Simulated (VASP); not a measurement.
# Cu3Ge (P-6m2) in VASP: notebook

Cu3Ge is run at these levels: PBEsol; tasks: single point.

Everything below comes from runs of VASP 6.6.1. Logs are shortened: lines on timing, memory, paths and dates and some standing lists are left out, and cuts for length are marked.

## Step 1: The cell of the first run

It takes space group P-6m2 (No. 187, hexagonal). The conventional cell has a = 2.634 Å, b = 2.634 Å, c = 7.984 Å, α = 90.00°, β = 90.00°, γ = 120.00°. Within 3.2 Å of Cu (site symmetry -6m2) lie 12 Cu at 2.46 to 2.63 Å. Cu (site symmetry 3m) has 9 Cu at 2.46 to 2.63 Å and 3 Ge at 2.56 Å within 3.2 Å. Ge (site symmetry -6m2) has 6 Cu at 2.56 Å and 6 Ge at 2.63 Å within 3.4 Å.

## Step 2: Single point, PBEsol

The input, INCAR:

```
  ALGO = Normal
  EDIFF = 1E-6
  ENCUT = 520
  GGA = PS
  ISIF = 2
  ISMEAR = -1
  LASPH = T
  LCHARG = T
  LELF = T
  LREAL = F
  LVHAR = T
  LWAVE = F
  NBANDS = 32
  NELM = 80
  PREC = Accurate
  SIGMA = 0.15
```

The input, KPOINTS:

```
k-points
0
Gamma
  10 10 3
```

The input, POSCAR:

```
Cu3Ge
1.0
    2.6342159701      0.0000000000      0.0000000000
   -1.3171079899      2.2812979513      0.0000000000
    0.0000000000      0.0000000000      7.9840999837
Cu Ge
3 1
Direct
    0.0000000000      0.0000000000      0.5000000000
    0.6666666667      0.3333333333      0.7423080000
    0.6666666667      0.3333333333      0.2576920000
    0.0000000000      0.0000000000      0.0000000000
```

Potentials or basis: VASP PAW PBE potentials, release 64 (Cu, Ge_d).

The run is started by

```
cat potpaw_PBE.64/Cu/POTCAR potpaw_PBE.64/Ge_d/POTCAR > POTCAR
mpirun -np 1 vasp_std > vasp.out
```

OUTCAR:

```text
EDIFF = 1E-6
   ENCUT = 520
   GGA = PS
   ISIF = 2
   ISMEAR = -1
   LASPH = T
   LREAL = F
   NELM = 80
   PREC = Accurate

 ion  position               nearest neighbor table
   1  0.000  0.000  0.500-   2 2.46   3 2.46   2 2.46   3 2.46   2 2.46   3 2.46
   2  0.667  0.333  0.742-   1 2.46   1 2.46   1 2.46   4 2.56   4 2.56   4 2.56
   3  0.667  0.333  0.258-   1 2.46   1 2.46   1 2.46   4 2.56   4 2.56   4 2.56
   4  0.000  0.000  0.000-   2 2.56   3 2.56   2 2.56   3 2.56   2 2.56   3 2.56

  LATTYP: Found a hexagonal cell.
 ALAT       =     2.6342159701
 C/A-ratio  =     3.0309208031

  Lattice vectors:

 A1 = (   2.6342159701,   0.0000000000,   0.0000000000)
 A2 = (  -1.3171079899,   2.2812979513,   0.0000000000)
 A3 = (   0.0000000000,   0.0000000000,   7.9840999837)

Analysis of symmetry for initial positions (statically):
=====================================================================
 Subroutine PRICEL returns:
 Original cell was already a primitive cell.

 Routine SETGRP: Setting up the symmetry group for a
 hexagonal supercell.

 Subroutine GETGRP returns: Found 12 space group operations
 (whereof 12 operations were pure point group operations)
 out of a pool of 24 trial point group operations.

The static configuration has the point symmetry D_3h.

Analysis of symmetry for dynamics (positions and initial velocities):
=====================================================================
 Subroutine PRICEL returns:
 Original cell was already a primitive cell.

 Routine SETGRP: Setting up the symmetry group for a
 hexagonal supercell.

 Subroutine GETGRP returns: Found 12 space group operations
 (whereof 12 operations were pure point group operations)
 out of a pool of 24 trial point group operations.

The dynamic configuration has the point symmetry D_3h.

 Subroutine INISYM returns: Found 12 space group operations
 (whereof 12 operations are pure point group operations),
 and found     1 'primitive' translations

----------------------------------------------------------------------------------------

                                     Primitive cell

  volume of cell :      47.9799

  direct lattice vectors                    reciprocal lattice vectors
     2.634215970  0.000000000  0.000000000     0.379619595  0.219173476  0.000000000
    -1.317107990  2.281297951  0.000000000     0.000000000  0.438346950  0.000000000
[... 82 lines left out ...]
   ICHARG =      2    charge: 1-file 2-atom 10-const
   ISPIN  =      1    spin polarized calculation?
   LNONCOLLINEAR =      F non collinear calculations
   LSORBIT =      F    spin-orbit coupling
   LASPH  =      T    aspherical Exc in radial PAW
   ENCUT  =  520.0 eV  38.22 Ry    6.18 a.u.   4.90  4.90 14.85*2*pi/ulx,y,z
   NELM   =     80;   NELMIN=  2; NELMDL= -5     # of ELM steps
   EDIFF  = 0.1E-05   stopping-criterion for ELM
   LREAL  =      F    real-space projection
   EDIFFG = 0.1E-04   stopping-criterion for IOM
   NSW    =      0    number of steps for IOM
   IBRION =     -1    ionic relax: 0-MD 1-quasi-New 2-CG
   NFREE  =      0    steps in history (QN), initial steepest desc. (CG)
   ISIF   =      2    stress and relaxation
   ISYM   =      2    0-nonsym 1-usesym 2-fastsym
   POTIM  = 0.5000    time-step for ionic-motion
   TEBEG  =    0.0;   TEEND  =   0.0 temperature during run
   PSTRESS=    0.0 pullay stress
   NELECT =      47.0000    total number of electrons
   NUPDOWN=      -1.0000    fix difference up-down
   EMIN   =  10.00;   EMAX   =-10.00  energy-range for DOS
   EFERMI =   0.00;   METHOD = LEGACY
   ISMEAR =    -1;   SIGMA  =   0.15  broadening in eV -4-tet -1-fermi 0-gaus
   EFERMI_NEDOS =   21; number of points for ismear=-14 and -15
   IALGO  =     38    algorithm
   IMIX   =      4    mixing-type and parameters
     AMIX     =   0.40;   BMIX     =  1.00
     AMIX_MAG =   1.60;   BMIX_MAG =  1.00
  volume/ion in A,a.u.               =      11.99        80.95
  Fermi-wavevector in a.u.,A,eV,Ry     =   1.625877  3.072462 35.966671  2.643476
  Thomas-Fermi vector in A             =   2.718928
   LORBIT       =      0    0 simple, 1 ext, 2 COOP (PROOUT), +10 PAW based schemes
   GGA     = PS    functional components
   LHFCALC =     F    Hartree Fock is set to
   AEXX    =    0.0000 exact exchange contribution
   IVDW    =     0    specifies the selected vdW correction
   LEPSILON=     F    determine dielectric tensor
   LRPA    =     F    only Hartree local field effects (RPA)
 non-spin polarized calculation
  energy-cutoff  :      520.00
  volume of cell :       47.98
 maximum number of plane-waves:      1315
 NGX is ok and might be reduce to    20
   NGX =  9   NGY =  9   NGZ = 29

 number of electron      47.0000021 magnetization

 Free energy of the ion-electron system (eV)
  ---------------------------------------------------
  ext. energy  EPLUGINS =         0.00000000
  ---------------------------------------------------
  free energy    TOTEN  =       -17.31457639 eV

  energy without entropy =      -17.24224675  energy(sigma->0) =      -17.27841157

 E-fermi :   8.9256     XC(G=0): -13.1094

 val. band max:        8.8973384128   @ k =   0.5000   0.0000   0.0000
 cond. band min:       8.9808304087   @ k =   0.4000   0.2000   0.3333
 fundamental gap:      0.0834919959
 Fermi energy:         8.9256265750

 k-point     1 :       0.0000    0.0000    0.0000
  band No.  band energies     occupation
      1     -16.2983      2.00000
      2     -16.2983      2.00000
      3     -16.2752      2.00000
      4     -16.0830      2.00000
      5     -16.0830      2.00000
      6      -5.6799      2.00000
[... 829 lines left out ...]
     31      18.7119      0.00000
     32      20.3127      0.00000

 [... further k-points ...]
[... 5 lines left out ...]
  --------------------------------------------------------------------------------------
  -------------------------------------------------------------------------------------
  Total        2.8647262      2.8647262      3.5281103     -0.0000000      0.0000000      0.0000000
  in kB       95.6608741     95.6608743    117.8130456     -0.0000002      0.0000000      0.0000000
  external PRESSURE =     103.0449313 kB  Pullay stress =       0.0000000 kB

 VOLUME and BASIS-vectors are now :
 -----------------------------------------------------------------------------
  energy-cutoff  :      520.00
  volume of cell :       47.98
      direct lattice vectors                 reciprocal lattice vectors
     2.634215970  0.000000000  0.000000000     0.379619595  0.219173476  0.000000000
    -1.317107990  2.281297951  0.000000000     0.000000000  0.438346950  0.000000000
     0.000000000  0.000000000  7.984099984     0.000000000  0.000000000  0.125248933

 POSITION                                       TOTAL-FORCE (eV/Angst)
 -----------------------------------------------------------------------------------
      0.00000      0.00000      3.99205         0.000000     -0.000000      0.000000
      1.31711      0.76043      5.92666        -0.000000      0.000000      0.022317
      1.31711      0.76043      2.05744        -0.000000      0.000000     -0.022317
      0.00000      0.00000      0.00000         0.000000     -0.000000      0.000000
 -----------------------------------------------------------------------------------
    total drift:                                0.000004     -0.000002      0.000000

  FREE ENERGIE OF THE ION-ELECTRON SYSTEM (eV)
  ---------------------------------------------------
  free  energy   TOTEN  =       -17.3145763872 eV

  energy  without entropy=      -17.2422467491  energy(sigma->0) =      -17.27841157
```

OSZICAR:

```text
N       E                     dE             d eps       ncg     rms          rms(c)
DAV:   1     0.385206782297E+03    0.38521E+03   -0.20147E+04  1984   0.345E+03
DAV:   2     0.374505867315E+02   -0.34776E+03   -0.32903E+03  1792   0.594E+02
DAV:   3    -0.191441019898E+02   -0.56595E+02   -0.53459E+02  1984   0.202E+02
DAV:   4    -0.211059890780E+02   -0.19619E+01   -0.19551E+01  2160   0.501E+01
DAV:   5    -0.211519477553E+02   -0.45959E-01   -0.45956E-01  2496   0.747E+00    0.165E+01
DAV:   6    -0.205864110870E+02    0.56554E+00   -0.38692E+01  2208   0.129E+02    0.107E+01
DAV:   7    -0.173556512065E+02    0.32308E+01   -0.92994E+00  2128   0.642E+01    0.143E+00
DAV:   8    -0.173525730745E+02    0.30781E-02   -0.82379E-01  2808   0.178E+01    0.159E+00
DAV:   9    -0.173317604977E+02    0.20813E-01   -0.12147E-01  2728   0.111E+01    0.938E-01
DAV:  10    -0.173146681241E+02    0.17092E-01   -0.41011E-02  2352   0.466E+00    0.103E-01
DAV:  11    -0.173146335912E+02    0.34533E-04   -0.62029E-03  2440   0.855E-01    0.651E-02
DAV:  12    -0.173146170843E+02    0.16507E-04   -0.23946E-04  2296   0.183E-01    0.523E-02
DAV:  13    -0.173145758310E+02    0.41253E-04   -0.15618E-04  2328   0.274E-01    0.881E-03
DAV:  14    -0.173145764230E+02   -0.59198E-06   -0.17108E-05  2672   0.603E-02    0.308E-03
DAV:  15    -0.173145763872E+02    0.35812E-07   -0.63795E-07  1136   0.111E-02
   1 F= -.17314576E+02 E0= -.17278412E+02  d E =-.723296E-01
```

stdout:

```text
POSCAR found type information on POSCAR CuGe
 POSCAR found :  2 types and       4 ions
 scaLAPACK will be used
 -----------------------------------------------------------------------------
|                                                                             |
|                                                                             |
|     You enforced a specific xc type in the INCAR file but a different       |
|     I HOPE YOU KNOW WHAT YOU ARE DOING!                                     |
|                                                                             |
 -----------------------------------------------------------------------------

 LDA part: xc-table for (Slater+PW92), standard interpolation
 POSCAR, INCAR and KPOINTS ok, starting setup
 FFT: planning ... GRIDC
 FFT: planning ... GRID_SOFT
 FFT: planning ... GRID
 WAVECAR not read
 entering main loop
```

It took 44 s on 1 thread of Intel Xeon 6975P-C, shared host; peak memory 0.18 GiB.

Results:

```yaml
Free_energy: -17.3146 eV
Pressure: 10.3 GPa
Largest_force: 0.022 eV/Å
```

Forces in eV/Å, atoms in the order of the input:
```
Cu   0.000  0.000  0.000
Cu   0.000  0.000  0.022
Cu   0.000  0.000 -0.022
Ge   0.000  0.000  0.000
```

Caveat: the PAW data sets were made with another functional, which shifts forces and pressure a little.

## Step 3: Single point, PBEsol

This run uses another cell than the first one, of 12.33 Å³/atom, 1.028 times its volume.

The input, INCAR:

```
ALGO = Normal
EDIFF = 1E-6
ENCUT = 520
GGA = PS
ISIF = 2
ISMEAR = -1
LASPH = True
LCHARG = False
LREAL = False
LWAVE = False
NBANDS = 32
NELM = 60
PREC = Accurate
SIGMA = 0.15
```

KPOINTS is that of step 2.

The input, POSCAR:

```
Cu3Ge
1.0
    2.6583844391      0.0000000000      0.0000000000
   -1.3291922244      2.3022284594      0.0000000000
    0.0000000000      0.0000000000      8.0573526991
Cu Ge
3 1
Direct
    0.0000000000      0.0000000000      0.5000000000
    0.6666666667      0.3333333333      0.7423080000
    0.6666666667      0.3333333333      0.2576920000
    0.0000000000      0.0000000000      0.0000000000
```

Potentials or basis: VASP PAW PBE potentials, release 64 (Cu, Ge_d).

The run is started by

```
cat potpaw_PBE.64/Cu/POTCAR potpaw_PBE.64/Ge_d/POTCAR > POTCAR
mpirun -np 1 vasp_std > vasp.out
```

It took 41 s on 1 thread of Intel Xeon 6975P-C, shared host; peak memory 0.18 GiB.

Results (log left out):

```
Free energy   : -17.3794 eV
Pressure      : 5.7 GPa
Largest force : 0.011 eV/Å
```

Forces in eV/Å, atoms in the order of the input:
```
Cu   0.000  0.000  0.000
Cu   0.000  0.000 -0.011
Cu   0.000  0.000  0.011
Ge   0.000  0.000  0.000
```

Stress tensor (GPa, compression positive):
```
5.09 0.00 0.00
0.00 5.09 0.00
0.00 0.00 6.87
```

Levels at points of the mesh, in eV from the Fermi level:
| k point | band 20 | band 21 | band 22 | band 23 | band 24 | band 25 | band 26 | band 27 | band 28 | band 29 |
| --- | --- | --- | --- | --- | --- | --- | --- | --- | --- | --- |
| (0.00, 0.00, 0.00) | -2.43 | -2.43 | -2.14 | -2.00 | -2.00 | 1.44 | 11.01 | 11.43 | 11.43 | 11.57 |
| (0.50, 0.00, 0.00) | -2.00 | -1.84 | -1.77 | -1.15 | -0.01 | 1.43 | 1.79 | 5.43 | 5.76 | 6.76 |

Caveat: the PAW data sets were made with another functional, which shifts forces and pressure a little.

## Step 4: Single point, PBEsol

This run uses another cell than the first one, of 12.66 Å³/atom, 1.056 times its volume.

The input, INCAR:

```
PREC = Accurate
ENCUT = 520
EDIFF = 1E-6
ISMEAR = -1
SIGMA = 0.15
LREAL = F
LASPH = T
NELM = 80
ALGO = Normal
ISIF = 2
LWAVE = F
LCHARG = F
GGA = PS
NBANDS = 32
```

The input, KPOINTS:

```
Automatic mesh
0
Gamma
  10 10 3
```

The input, POSCAR:

```
Cu3Ge
1.0
    2.6821212704      0.0000000000      0.0000000000
   -1.3410606401      2.3227851584      0.0000000000
    0.0000000000      0.0000000000      8.1292971550
Cu Ge
3 1
Direct
    0.0000000000      0.0000000000      0.5000000000
    0.6666666667      0.3333333333      0.7423080000
    0.6666666667      0.3333333333      0.2576920000
    0.0000000000      0.0000000000      0.0000000000
```

The run is started by

```
cat potpaw_PBE.64/Cu/POTCAR potpaw_PBE.64/Ge_d/POTCAR > POTCAR
mpirun -np 1 vasp_std > vasp.out
```

It took 45 s on 1 thread of Intel Xeon 6975P-C, shared host; peak memory 0.18 GiB.

Results (log left out):

```yaml
Free_energy: -17.4085 eV
Pressure: 1.8 GPa
Largest_force: 0.041 eV/Å
```

Forces in eV/Å, atoms in the order of the input:
```
Cu   0.000  0.000  0.000
Cu   0.000  0.000 -0.041
Cu   0.000  0.000  0.041
Ge   0.000  0.000  0.000
```

Stress tensor (GPa, compression positive):
```
1.29 0.00 0.00
0.00 1.29 0.00
0.00 0.00 2.72
```

Levels at points of the mesh, in eV from the Fermi level:
```
           k point  band 21  band 22  band 23  band 24  band 25  band 26  band 27  band 28
(0.00, 0.00, 0.00)    -2.38    -2.06    -1.96    -1.96     1.39    10.80    11.13    11.13
(0.50, 0.00, 0.00)    -1.81    -1.74    -1.09     0.00     1.39     1.77     5.31     5.64
```

Caveat: the PAW data sets were made with another functional, which shifts forces and pressure a little.

## Step 5: Single point, PBEsol

This run uses another cell than the first one, of 12.99 Å³/atom, 1.083 times its volume.

The input, INCAR:

```
SYSTEM = Cu3Ge
PREC = Accurate
ENCUT = 520
EDIFF = 1E-7
ISMEAR = -1
SIGMA = 0.15
LREAL = .FALSE.
LASPH = .TRUE.
NELM = 100
ALGO = Normal
ISIF = 2
LWAVE = .FALSE.
LCHARG = .TRUE.
GGA = PS
LELF = .TRUE.
LVHAR = .TRUE.
NBANDS = 32
```

The input, KPOINTS:

```
regular mesh
0
G
  10 10 3
  0 0 0
```

The input, POSCAR:

```
Cu3Ge
1.0
    2.7054452348      0.0000000000      0.0000000000
   -1.3527226224      2.3429843041      0.0000000000
    0.0000000000      0.0000000000      8.1999902438
Cu Ge
3 1
Direct
    0.0000000000      0.0000000000      0.5000000000
    0.6666666667      0.3333333333      0.7423080000
    0.6666666667      0.3333333333      0.2576920000
    0.0000000000      0.0000000000      0.0000000000
```

The run is started by

```
cat potpaw_PBE.64/Cu/POTCAR potpaw_PBE.64/Ge_d/POTCAR > POTCAR
mpirun -np 1 vasp_std > vasp.out
```

Wall time 59 s (1 thread of Intel Xeon 6975P-C, shared host); peak memory 0.19 GiB.

Results (log left out):

```yaml
Free_energy: -17.4069 eV
Pressure: -1.9 GPa
Largest_force: 0.068 eV/Å
```

Forces on the atoms (eV/Å):
```
Cu   0.000  0.000  0.000
Cu   0.000  0.000 -0.068
Cu   0.000  0.000  0.068
Ge   0.000  0.000  0.000
```

Stress tensor (GPa, compression positive):
```
-2.32  0.00  0.00
 0.00 -2.32  0.00
 0.00  0.00 -1.19
```

Levels at points of the mesh, in eV from the Fermi level:
```
           k point  band 22  band 23  band 24  band 25  band 26  band 27
(0.00, 0.00, 0.00)    -1.98    -1.92    -1.92     1.34    10.59    10.84
(0.50, 0.00, 0.00)    -1.71    -1.04     0.01     1.34     1.74     5.21
```

Caveat: the PAW data sets were made with another functional, which shifts forces and pressure a little.

## Step 6: The runs side by side

| cell | gap on the mesh (eV) | pressure (GPa) | largest force (eV/Å) |
| --- | --- | --- | --- |
| a = 2.634, b = 2.634, c = 7.984 Å, angles 90.0, 90.0, 120.0°, 4 atoms | none | 10.3 | 0.02 |
| a = 2.658, b = 2.658, c = 8.057 Å, angles 90.0, 90.0, 120.0°, 4 atoms | none | 5.7 | 0.01 |
| a = 2.682, b = 2.682, c = 8.129 Å, angles 90.0, 90.0, 120.0°, 4 atoms | none | 1.8 | 0.04 |
| a = 2.705, b = 2.705, c = 8.200 Å, angles 90.0, 90.0, 120.0°, 4 atoms | none | -1.9 | 0.07 |

Alike in all rows: task single point; level PBEsol; potentials or basis VASP PAW PBE potentials, release 64 (Cu, Ge_d); no spin polarisation; k mesh 10 × 10 × 3; cutoff (eV) 520; smearing fermi-dirac 0.15 eV.

Caveats: the PAW data sets were made with another functional, which shifts forces and pressure a little.

Absolute energies hang on the potentials; compare differences alone.
